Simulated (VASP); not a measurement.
# Si (R-3) in VASP: notebook

Runs on Si. Level: PBE. Tasks: single point, relaxation of volume and atoms at fixed shape.

Program: VASP 6.6.1. These are calculated values, not measurements. Logs are shortened: lines on timing, memory, paths and dates and some standing lists are left out, and cuts for length are marked.

## Step 1: The cell of the first run

The structure is trigonal, space group R-3 (No. 148). Conventional cell: a = 9.445 Å, b = 9.445 Å, c = 5.663 Å, α = 90.00°, β = 90.00°, γ = 120.00°. Si (site symmetry 1) has 4 Si at 2.36 to 2.39 Å within 3.1 Å. Within 3.1 Å of Si (site symmetry 3) lie 4 Si at 2.38 to 2.42 Å.

## Step 2: Single point, PBE

INCAR reads:

```
ALGO = Normal
EDIFF = 1E-6
ENCUT = 500
GGA = PE
GGA_COMPAT = False
ISIF = 2
ISMEAR = -1
LASPH = True
LCHARG = False
LREAL = False
LWAVE = False
NBANDS = 26
NELM = 120
PREC = Accurate
SIGMA = 0.05
```

KPOINTS reads:

```
k-points
0
Gamma
  5 5 5
```

POSCAR reads:

```
Si
1.0
    4.7226783657      2.7266396258      1.8877728838
   -4.7226783657      2.7266396258      1.8877728838
    0.0000000000     -5.4532792515      1.8877728838
Si
8
Direct
    0.0197112476      0.7176784595      0.5214924500
    0.9802887524      0.2823215405      0.4785075500
    0.7140914606      0.7140914606      0.7140914606
    0.2823215405      0.4785075500      0.9802887524
    0.4785075500      0.9802887524      0.2823215405
    0.7176784595      0.5214924500      0.0197112476
    0.2859085394      0.2859085394      0.2859085394
    0.5214924500      0.0197112476      0.7176784595
```

Potentials or basis: VASP PAW PBE potentials, release 64 (Si).

Launch:

```sh
$ cat potpaw_PBE.64/Si/POTCAR > POTCAR
$ mpirun -np 1 vasp_std > vasp.out
```

OUTCAR:

```text
EDIFF = 1E-6
   ENCUT = 500
   GGA = PE
   ISIF = 2
   ISMEAR = -1
   LASPH = True
   LREAL = False
   NELM = 120
   PREC = Accurate

 ion  position               nearest neighbor table
   1  0.020  0.718  0.521-   2 2.36   3 2.38   6 2.39   8 2.39
   2  0.980  0.282  0.479-   1 2.36   7 2.38   4 2.39   5 2.39
   3  0.714  0.714  0.714-   8 2.38   6 2.38   1 2.38   7 2.42
   4  0.282  0.479  0.980-   6 2.36   7 2.38   2 2.39   5 2.39
   5  0.479  0.980  0.282-   8 2.36   7 2.38   4 2.39   2 2.39
   6  0.718  0.521  0.020-   4 2.36   3 2.38   1 2.39   8 2.39
   7  0.286  0.286  0.286-   5 2.38   4 2.38   2 2.38   3 2.42
   8  0.521  0.020  0.718-   5 2.36   3 2.38   6 2.39   1 2.39

  LATTYP: Found a trigonal (rhomboedric) cell.
 ALAT       =     5.7707834005
 COS(alpha) =    -0.3394829394

  Lattice vectors:

 A1 = (   4.7226783657,   2.7266396258,   1.8877728838)
 A2 = (  -4.7226783657,   2.7266396258,   1.8877728838)
 A3 = (   0.0000000000,  -5.4532792515,   1.8877728838)

Analysis of symmetry for initial positions (statically):
=====================================================================
 Subroutine PRICEL returns:
 Original cell was already a primitive cell.

 Routine SETGRP: Setting up the symmetry group for a
 trigonal (rhombohedral) supercell.

 Subroutine GETGRP returns: Found  6 space group operations
 (whereof  6 operations were pure point group operations)
 out of a pool of 12 trial point group operations.

The static configuration has the point symmetry S_6 .

Analysis of symmetry for dynamics (positions and initial velocities):
=====================================================================
 Subroutine PRICEL returns:
 Original cell was already a primitive cell.

 Routine SETGRP: Setting up the symmetry group for a
 trigonal (rhombohedral) supercell.

 Subroutine GETGRP returns: Found  6 space group operations
 (whereof  6 operations were pure point group operations)
 out of a pool of 12 trial point group operations.

The dynamic configuration has the point symmetry S_6 .

 Subroutine INISYM returns: Found  6 space group operations
 (whereof  6 operations are pure point group operations),
 and found     1 'primitive' translations

----------------------------------------------------------------------------------------

                                     Primitive cell

  volume of cell :     145.8536

  direct lattice vectors                    reciprocal lattice vectors
     4.722678366  2.726639626  1.887772884     0.105872126  0.061125301  0.176574913
    -4.722678366  2.726639626  1.887772884    -0.105872126  0.061125301  0.176574913
     0.000000000 -5.453279251  1.887772884     0.000000000 -0.122250601  0.176574913

  length of vectors
     5.770783401  5.770783401  5.770783401     0.214764777  0.214764777  0.214764777

  position of ions in fractional coordinates (direct lattice)
     0.019711248  0.717678460  0.521492450
     0.980288752  0.282321540  0.478507550
     0.714091461  0.714091461  0.714091461
     0.282321540  0.478507550  0.980288752
     0.478507550  0.980288752  0.282321540
     0.717678459  0.521492450  0.019711248
     0.285908539  0.285908539  0.285908539
     0.521492450  0.019711248  0.717678460

  ion indices of the primitive-cell ions
   primitive index   ion index
                 1           1
                 2           2
                 3           3
                 4           4
                 5           5
                 6           6
                 7           7
                 8           8

----------------------------------------------------------------------------------------

 KPOINTS: k-points

Automatic generation of k-mesh.
 Grid dimensions read from file:
 generate k-points for:    5    5    5

 Generating k-lattice:

  Cartesian coordinates                     Fractional coordinates (reciprocal lattice)
     0.021174425  0.012225060  0.035314983     0.200000000  0.000000000  0.000000000
    -0.021174425  0.012225060  0.035314983     0.000000000  0.200000000  0.000000000
     0.000000000 -0.024450120  0.035314983     0.000000000  0.000000000  0.200000000

  Length of vectors
     0.042952955  0.042952955  0.042952955

  Shift w.r.t. Gamma in fractional coordinates (k-lattice)
     0.000000000  0.000000000  0.000000000

 Subroutine IBZKPT returns following result:
 ===========================================

 Found     23 irreducible k-points:

 Following reciprocal coordinates:
            Coordinates               Weight
  0.000000  0.000000  0.000000      1.000000
  0.200000  0.000000  0.000000      6.000000
  0.400000  0.000000  0.000000      6.000000
  0.200000  0.200000  0.000000      6.000000
  0.400000  0.200000  0.000000      6.000000
 -0.400000 -0.000000 -0.200000      6.000000
[... 15 lines left out ...]
  0.400000  0.400000  0.400000      2.000000
 -0.400000  0.400000  0.400000      6.000000
   k-points           NKPTS =     23   k-points in BZ     NKDIM =     23   number of bands    NBANDS=     26
   number of dos      NEDOS =    301   number of ions     NIONS =      8
   total plane-waves  NPLWV =  74088
   dimension x,y,z NGX =    42 NGY =   42 NGZ =   42
   dimension x,y,z NGXF=    84 NGYF=   84 NGZF=   84
   ions per type =               8
   NGX,Y,Z   is equivalent  to a cutoff of  12.10, 12.10, 12.10 a.u.
   NGXF,Y,Z  is equivalent  to a cutoff of  24.20, 24.20, 24.20 a.u.
 SYSTEM =  unknown system
   PREC   = accura    normal or accurate (medium, high low for compatibility)
   ISTART =      0    job   : 0-new  1-cont  2-samecut
   ICHARG =      2    charge: 1-file 2-atom 10-const
   ISPIN  =      1    spin polarized calculation?
   LNONCOLLINEAR =      F non collinear calculations
   LSORBIT =      F    spin-orbit coupling
   LASPH  =      T    aspherical Exc in radial PAW
   ENCUT  =  500.0 eV  36.75 Ry    6.06 a.u.  10.52 10.52 10.52*2*pi/ulx,y,z
   NELM   =    120;   NELMIN=  2; NELMDL= -5     # of ELM steps
   EDIFF  = 0.1E-05   stopping-criterion for ELM
   LREAL  =      F    real-space projection
   EDIFFG = 0.1E-04   stopping-criterion for IOM
   NSW    =      0    number of steps for IOM
   IBRION =     -1    ionic relax: 0-MD 1-quasi-New 2-CG
   NFREE  =      0    steps in history (QN), initial steepest desc. (CG)
   ISIF   =      2    stress and relaxation
   ISYM   =      2    0-nonsym 1-usesym 2-fastsym
   POTIM  = 0.5000    time-step for ionic-motion
   TEBEG  =    0.0;   TEEND  =   0.0 temperature during run
   PSTRESS=    0.0 pullay stress
   NELECT =      32.0000    total number of electrons
   NUPDOWN=      -1.0000    fix difference up-down
   EMIN   =  10.00;   EMAX   =-10.00  energy-range for DOS
   EFERMI =   0.00;   METHOD = LEGACY
   ISMEAR =    -1;   SIGMA  =   0.05  broadening in eV -4-tet -1-fermi 0-gaus
   EFERMI_NEDOS =   21; number of points for ismear=-14 and -15
   IALGO  =     38    algorithm
   IMIX   =      4    mixing-type and parameters
     AMIX     =   0.40;   BMIX     =  1.00
     AMIX_MAG =   1.60;   BMIX_MAG =  1.00
  volume/ion in A,a.u.               =      18.23       123.03
  Fermi-wavevector in a.u.,A,eV,Ry     =   0.987383  1.865884 13.264671  0.974926
  Thomas-Fermi vector in A             =   2.118833
   LORBIT       =      0    0 simple, 1 ext, 2 COOP (PROOUT), +10 PAW based schemes
   GGA     = PE    functional components
   LHFCALC =     F    Hartree Fock is set to
   AEXX    =    0.0000 exact exchange contribution
   IVDW    =     0    specifies the selected vdW correction
   LEPSILON=     F    determine dielectric tensor
   LRPA    =     F    only Hartree local field effects (RPA)
 non-spin polarized calculation
  energy-cutoff  :      500.00
  volume of cell :      145.85
 maximum number of plane-waves:      3739
 NGX is ok and might be reduce to    42
   NGX = 21   NGY = 21   NGZ = 21

 number of electron      32.0000000 magnetization

 Free energy of the ion-electron system (eV)
  ---------------------------------------------------
  ext. energy  EPLUGINS =         0.00000000
  ---------------------------------------------------
  free energy    TOTEN  =       -42.11545805 eV

  energy without entropy =      -42.11284855  energy(sigma->0) =      -42.11415330

 E-fermi :   7.1180     XC(G=0):  -9.9881

 val. band max:        6.9892925553   @ k =  -0.4000   0.4000   0.4000
 cond. band min:       7.2206380845   @ k =   0.4000   0.4000   0.4000
 fundamental gap:      0.2313455292
 Fermi energy:         7.1180179099

 k-point     1 :       0.0000    0.0000    0.0000
  band No.  band energies     occupation
      1      -5.6095      2.00000
      2      -1.2237      2.00000
      3      -0.8015      2.00000
      4      -0.8015      2.00000
      5      -0.5669      2.00000
      6       0.5989      2.00000
[... 18 lines left out ...]
     25      12.2325      0.00000
     26      12.7647      0.00000

 k-point     2 :       0.2000    0.0000    0.0000
  band No.  band energies     occupation
      1      -5.3701      2.00000
      2      -1.9197      2.00000
      3      -1.4475      2.00000
      4      -1.0189      2.00000
      5      -0.7091      2.00000
      6       0.4113      2.00000
[... 18 lines left out ...]
     25      11.9113      0.00000
     26      12.0765      0.00000

 k-point     3 :       0.4000    0.0000    0.0000
  band No.  band energies     occupation
      1      -4.7014      2.00000
      2      -3.3094      2.00000
      3      -1.8049      2.00000
      4      -1.3472      2.00000
      5      -0.8619      2.00000
      6       0.1183      2.00000
[... 18 lines left out ...]
     25      11.7192      0.00000
     26      12.1151      0.00000

 k-point     4 :       0.2000    0.2000    0.0000
  band No.  band energies     occupation
      1      -4.9105      2.00000
      2      -2.5435      2.00000
      3      -2.3795      2.00000
      4      -1.5566      2.00000
      5      -0.3729      2.00000
      6       0.4684      2.00000
[... 18 lines left out ...]
     25      11.5507      0.00000
     26      11.7713      0.00000

 k-point     5 :       0.4000    0.2000    0.0000
  band No.  band energies     occupation
      1      -4.2587      2.00000
      2      -3.5646      2.00000
      3      -2.6427      2.00000
      4      -1.6558      2.00000
      5      -0.4072      2.00000
      6       0.7451      2.00000
[... 18 lines left out ...]
     25      11.3566      0.00000
     26      11.5881      0.00000

 k-point     6 :      -0.4000   -0.0000   -0.2000
  band No.  band energies     occupation
      1      -4.2629      2.00000
      2      -3.5558      2.00000
      3      -2.6153      2.00000
      4      -1.7716      2.00000
      5      -0.0947      2.00000
      6       0.4088      2.00000
[... 398 lines left out ...]
 k-point    20 :       0.2000   -0.2000   -0.4000
  band No.  band energies     occupation
      1      -4.4676      2.00000
      2      -3.1688      2.00000
      3      -2.2022      2.00000
      4      -1.7219      2.00000
      5      -1.0232      2.00000
      6       0.1340      2.00000
[... 18 lines left out ...]
     25      10.9679      0.00000
     26      11.4541      0.00000

 k-point    21 :      -0.4000   -0.4000    0.2000
  band No.  band energies     occupation
      1      -3.8830      2.00000
      2      -3.4868      2.00000
      3      -2.8395      2.00000
      4      -1.6270      2.00000
      5      -0.9730      2.00000
      6      -0.4669      2.00000
[... 18 lines left out ...]
     25      10.5834      0.00000
     26      10.9159      0.00000

 k-point    22 :       0.4000    0.4000    0.4000
  band No.  band energies     occupation
      1      -3.5177      2.00000
      2      -3.5177      2.00000
      3      -3.4706      2.00000
      4      -1.3647      2.00000
      5      -0.6792      2.00000
      6      -0.6792      2.00000
[... 18 lines left out ...]
     25      10.4686      0.00000
     26      10.6119      0.00000

 k-point    23 :      -0.4000    0.4000    0.4000
  band No.  band energies     occupation
      1      -3.8010      2.00000
      2      -3.0678      2.00000
      3      -2.6068      2.00000
      4      -2.2328      2.00000
      5      -1.5789      2.00000
      6      -0.9620      2.00000
[... 18 lines left out ...]
     25      10.9234      0.00000
     26      11.1217      0.00000

------------------------ aborting loop because EDIFF is reached ----------------------------------------

  FORCE on cell =-STRESS in cart. coord.  units (eV):
  Direction    XX          YY          ZZ          XY          YZ          ZX
  --------------------------------------------------------------------------------------
  -------------------------------------------------------------------------------------
  Total       -0.0509193     -0.0509193     -0.1455922      0.0000000     -0.0000000      0.0000000
  in kB       -0.5593402     -0.5593402     -1.5993056      0.0000001     -0.0000000      0.0000000
  external PRESSURE =      -0.9059954 kB  Pullay stress =       0.0000000 kB

 VOLUME and BASIS-vectors are now :
 -----------------------------------------------------------------------------
  energy-cutoff  :      500.00
  volume of cell :      145.85
      direct lattice vectors                 reciprocal lattice vectors
     4.722678366  2.726639626  1.887772884     0.105872126  0.061125301  0.176574913
    -4.722678366  2.726639626  1.887772884    -0.105872126  0.061125301  0.176574913
     0.000000000 -5.453279251  1.887772884     0.000000000 -0.122250601  0.176574913

 POSITION                                       TOTAL-FORCE (eV/Angst)
 -----------------------------------------------------------------------------------
     -3.29627     -0.83325      2.37648        -0.002405      0.000857     -0.000267
      3.29627      0.83325      3.28684         0.002405     -0.000857      0.000267
      0.00000      0.00000      4.04413        -0.000000     -0.000000     -0.002618
     -0.92652     -3.27128      3.28684        -0.001945     -0.001654      0.000267
     -2.36975      2.43803      3.28684        -0.000460      0.002511      0.000267
      0.92652      3.27128      2.37648         0.001945      0.001654     -0.000267
      0.00000      0.00000      1.61919        -0.000000      0.000000      0.002618
      2.36975     -2.43803      2.37648         0.000460     -0.002511     -0.000267
 -----------------------------------------------------------------------------------
    total drift:                               -0.000000     -0.000000     -0.000000

  FREE ENERGIE OF THE ION-ELECTRON SYSTEM (eV)
  ---------------------------------------------------
  free  energy   TOTEN  =       -42.1154580528 eV

  energy  without entropy=      -42.1128485512  energy(sigma->0) =      -42.11415330
```

Wall time 66 s (1 thread of AMD EPYC 9R45 (Zen 5), shared host); peak memory 0.21 GiB.

What came out:

| Property | Result |
| --- | --- |
| Free energy | -42.1155 eV |
| Pressure | -0.1 GPa |
| Band gap on the k mesh | 0.23 eV, indirect (least direct gap 0.69 eV) |

Forces on the atoms (eV/Å):
```
Si  -0.002  0.001  0.000
Si   0.002 -0.001  0.000
Si   0.000  0.000 -0.003
Si  -0.002 -0.002  0.000
Si   0.000  0.003  0.000
Si   0.002  0.002  0.000
Si   0.000  0.000  0.003
Si   0.000 -0.003  0.000
```

## Step 3: Relaxation of volume and atoms at fixed shape, PBE

This run uses another cell than the first one, of 18.12 Å³/atom, 0.994 times its volume.

INCAR reads:

```
  PREC = Accurate
  ENCUT = 500
  EDIFF = 1E-7
  ISMEAR = -1
  SIGMA = 0.05
  LREAL = False
  LASPH = True
  NELM = 120
  ALGO = Normal
  ISIF = 8
  LWAVE = False
  LCHARG = False
  GGA = PE
  IBRION = 2
  NSW = 50
  EDIFFG = -0.01
  GGA_COMPAT = False
  NELMIN = 4
```

KPOINTS reads:

```
regular mesh
0
Gamma
  5 5 5
```

POSCAR reads:

```
Si
1.0
    4.7132400000      2.7211900000      1.8840000000
   -4.7132400000      2.7211900000      1.8840000000
    0.0000000000     -5.4423800000      1.8840000000
Si
8
Direct
    0.0171000000      0.7149100000      0.5187600000
    0.9829000000      0.2850900000      0.4812400000
    0.7128500000      0.7128500000      0.7128500000
    0.2850900000      0.4812400000      0.9829000000
    0.4812400000      0.9829000000      0.2850900000
    0.7149100000      0.5187600000      0.0171000000
    0.2871500000      0.2871500000      0.2871500000
    0.5187600000      0.0171000000      0.7149100000
```

Potentials or basis: VASP PAW PBE potentials, release 64 (Si).

Launch:

```sh
$ cat potpaw_PBE.64/Si/POTCAR > POTCAR
$ mpirun -np 1 vasp_std > vasp.out
```

Wall time 5.8 min (1 thread of AMD EPYC 9R45 (Zen 5), shared host); peak memory 0.24 GiB.

It converged, with:

```yaml
Free_energy: -42.1154 eV
Relaxed_volume: 18.21 Å³/atom
Relaxed_cell: a = 5.769 Å, b = 5.769 Å, c = 5.769 Å, α = 109.85°, β = 109.85°, γ = 109.85°
Space_group_after_relaxing_to_0.05_Å: R-3 (No. 148)
Energy_gained_by_relaxing: 0.9 meV/atom
Ionic_steps: 10
Pressure_after_relaxing: 0.0 GPa
Largest_force_after_relaxing: 0.003 eV/Å
Band_gap_on_the_k_mesh: 0.23 eV, indirect (least direct gap 0.68 eV)
```

Forces in eV/Å, atoms in the order of the input:
```
Si  -0.002  0.000  0.001
Si   0.002  0.000 -0.001
Si   0.000  0.000 -0.003
Si  -0.001 -0.001 -0.001
Si  -0.001  0.001 -0.001
Si   0.001  0.001  0.001
Si   0.000  0.000  0.003
Si   0.001 -0.001  0.001
```

Stress tensor (GPa, compression positive):
```
 0.04  0.00  0.00
 0.00  0.04  0.00
 0.00  0.00 -0.06
```

Step by step:
| step | energy change (eV) | largest force (eV/Å) | pressure (GPa) | volume (Å³) |
| --- | --- | --- | --- | --- |
| 1 | 0.0000 | 0.1355 | 0.90 | 144.98 |
| 2 | -0.0031 | 0.0379 | -0.78 | 147.12 |
| 3 | -0.0055 | 0.0389 | -0.12 | 146.26 |
| 4 | -0.0060 | 0.0279 | -0.06 | 146.06 |
| 5 | -0.0063 | 0.0276 | 0.03 | 145.79 |
| 6 | -0.0066 | 0.0219 | 0.00 | 145.80 |
| 7 | -0.0069 | 0.0268 | -0.09 | 145.85 |
| 8 | -0.0070 | 0.0122 | 0.03 | 145.66 |
| 9 | -0.0070 | 0.0111 | 0.04 | 145.65 |
| 10 | -0.0071 | 0.0033 | 0.01 | 145.69 |

Final structure:
```yaml
crystal:
  lattice:
    - [4.72095, 2.72564, 1.88708]
    - [-4.72095, 2.72564, 1.88708]
    - [0.00000, -5.45128, 1.88708]
  atoms:
    - { symbol: Si, position: [0.01971, 0.71773, 0.52149] }
    - { symbol: Si, position: [0.98029, 0.28227, 0.47851] }
    - { symbol: Si, position: [0.71417, 0.71417, 0.71417] }
    - { symbol: Si, position: [0.28227, 0.47851, 0.98029] }
    - { symbol: Si, position: [0.47851, 0.98029, 0.28227] }
    - { symbol: Si, position: [0.71773, 0.52149, 0.01971] }
    - { symbol: Si, position: [0.28583, 0.28583, 0.28583] }
    - { symbol: Si, position: [0.52149, 0.01971, 0.71773] }
```

Levels at points of the mesh, in eV from the valence-band top:
```csv
k point,band 13,band 14,band 15,band 16,band 17,band 18,band 19,band 20
"(0.00, 0.00, 0.00)",-3.93,-1.29,-1.29,-0.73,1.83,2.05,2.05,4.08
```
